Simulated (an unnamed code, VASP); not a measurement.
**H14C7SN2O3 (ionic liquid EMIM+ methanesulfonate at 350 K) in two plane-wave programs**

Aim: how closely do two programs agree when they are given the same cell, functional and k mesh? The cell is taken from a series of runs on this material, whose earlier steps may have relaxed, scaled, displaced or heated it; both programs get it as it stands.

Main program and level: unnamed code; plane waves, with VASP 6.6.1 beside it; LDA.

### Step 1. Set-up

The cell holds 189 atoms: 49 C, 14 N, 98 H, 7 S and 21 O. Cell: a = 12.498 Å, b = 12.498 Å, c = 12.498 Å, α = 90.0°, β = 90.0°, γ = 90.0°. As first built, before any earlier steps moved the atoms or strained the cell (in the runner's words): 7 EMIM+, 7 methanesulfonate placed at random, at 1.23 g/cm^3; overlaps pushed apart, then 10 ps at 700 K with MMFF94 bonds, angles, torsions, charges and radii (Halgren, J. Comput. Chem. 17, 490 (1996)) in harmonic and 12-6 forms; charges of ions scaled by 0.8. Snapshot after 30 ps at 350 K and fixed volume.

### Step 2. VASP: single point, LDA

A single point takes one fixed geometry, so differences don't come from the geometry; what else differs is listed under the comparison.

Lines of VASP's logs that name or quote its potential files are left out.

The input, INCAR:

```
SYSTEM = H14C7SN2O3
PREC = Accurate
ENCUT = 600
EDIFF = 1E-06
NELM = 120
ISMEAR = 0
SIGMA = 0.01
LREAL = Auto
ALGO = Normal
GGA = PW92
NBANDS = 398
LORBIT = 11
LWAVE = .FALSE.
LCHARG = .FALSE.
ISIF = 2
LASPH = .TRUE.
GGA_COMPAT = .FALSE.
EFERMI = MIDGAP
```

The input, POSCAR:

```
H14C7SN2O3
1.0
   12.4984100000      0.0000000000      0.0000000000
    0.0000000000     12.4984100000      0.0000000000
    0.0000000000      0.0000000000     12.4984100000
C N H S O
49 14 98 7 21
Direct
    0.3835600000      0.2859200000      0.7370100000
    0.3128800000      0.3027400000      0.6464800000
    0.2831600000      0.1165500000      0.5666100000
    0.2794800000      0.0880300000      0.4611800000
    0.3692900000      0.1568800000      0.2967200000
    0.3587400000      0.2457000000      0.4721900000
    0.7142600000      0.6585200000      0.8295600000
    0.8171700000      0.5898400000      0.8297100000
    0.9613600000      0.6648800000      0.7100300000
    0.0490400000      0.7300600000      0.7182800000
    0.1249400000      0.8284300000      0.8755300000
    0.9609400000      0.7140200000      0.8790500000
    0.9135500000      0.2683200000      0.2717300000
    0.9681200000      0.1622400000      0.2856600000
    0.0807800000      0.0539500000      0.1573400000
    0.1680600000      0.0763000000      0.0993300000
    0.2663300000      0.2416100000      0.0471100000
    0.1124300000      0.2243300000      0.1775400000
    0.5166200000      0.9447900000      0.1855300000
    0.5377400000      0.8352900000      0.1375300000
    0.3479400000      0.7752200000      0.1737900000
    0.3064000000      0.6768100000      0.2025300000
    0.3905300000      0.4916800000      0.2316300000
    0.4867500000      0.6601000000      0.1929000000
    0.9045500000      0.0047000000      0.6175500000
    0.0114000000      0.0630700000      0.6205700000
    0.9881200000      0.2542900000      0.6683600000
    0.9789300000      0.3063800000      0.7652700000
    0.9600300000      0.2411000000      0.9544800000
    0.0048600000      0.1325800000      0.8017800000
[... 153 atom lines left out ...]
    0.1723300000      0.6298900000      0.0130600000
    0.0099300000      0.5270900000      0.9797600000
    0.1522200000      0.4543000000      0.0919900000
    0.6988000000      0.3067400000      0.0995700000
    0.6002100000      0.4711200000      0.0615700000
    0.5090400000      0.3031500000      0.0985000000
```

The input, KPOINTS:

```
Automatic mesh
0
Gamma
1 1 1
0 0 0
```

The projector-augmented-wave data sets are C, N, H, S and O (LDA family, release 64).

Launch:

```console
> export OMP_NUM_THREADS=3
> mpirun -np 1 vasp_gam
```

Numbers of over 12 decimals in the logs are rounded to 6 here.

The program printed:

```text
[banner, memory and clock lines left out]
running    1 mpi-ranks, on    1 nodes
[...]
Offloading initialized ...    1 GPUs detected
[...]
|                                                                             |
|               ----> ADVICE to this user running VASP <----                  |
|                                                                             |
|     You enforced a specific xc type in the INCAR file but a different       |
|     [... a line on the potential file left out ...]
|     I HOPE YOU KNOW WHAT YOU ARE DOING!                                     |
|                                                                             |

 LDA part: xc-table for (Slater(with rela. corr.)+PW92), standard interpolation
 POSCAR, INCAR and KPOINTS ok, starting setup
[...]
entering main loop
       N       E                     dE             d eps       ncg     rms          rms(c)
DAV:   1     0.422737581760E+04    0.42274E+04   -0.30531E+05   804   0.140E+03
DAV:   2    -0.791245326068E+03   -0.50186E+04   -0.47374E+04   994   0.309E+02
DAV:   3    -0.127504376854E+04   -0.48380E+03   -0.47938E+03   976   0.993E+01
DAV:   4    -0.128641136105E+04   -0.11368E+02   -0.11312E+02  1000   0.167E+01
[...]
DAV:  17    -0.116512113784E+04   -0.86548E-05   -0.23138E-05   920   0.148E-02    0.701E-03
DAV:  18    -0.116512114020E+04   -0.23613E-05   -0.18728E-05  1000   0.929E-03    0.474E-03
DAV:  19    -0.116512114060E+04   -0.39444E-06   -0.31760E-06   840   0.408E-03
   1 F= -.11651211E+04 E0= -.11651211E+04  d E =0.000000E+00
```

Hardware: 1 × NVIDIA H100 80GB HBM3 (shared with other runs) with 1 MPI rank × 3 threads of AMD EPYC 7R13 (Zen 3), shared host.

Parts of OUTCAR (step 2):

```text
  FREE ENERGIE OF THE ION-ELECTRON SYSTEM (eV)
  ---------------------------------------------------
  free  energy   TOTEN  =     -1165.1211405981 eV

  energy  without entropy=    -1165.1211405981  energy(sigma->0) =    -1165.12114060
```

The run ends at a pressure of 0.41 GPa, with forces up to 6.9 eV/Å.

[end of part 1 of 2]

[Lines on the potential files, build, host, timing and source positions are cut from VASP's logs without a mark.]

[Logs are printed without paths, hosts, clocks, repeated set-up lines and the standing remarks that a program may print on its own settings, such as how far it seeks lower states.]

[Hosts, paths, dates, database ids (printed as entryN), source tags and the programs' standing remarks are cut or masked in the printed files.]

[VASP runs that did not converge can be left out without a line of their own.]

[The MMFF94 radii named for the starting cell were scaled by 0.96; in molecules described by MMFF94, hydrogen bound to N, O or S took a small fixed 12-6 site in their place.]
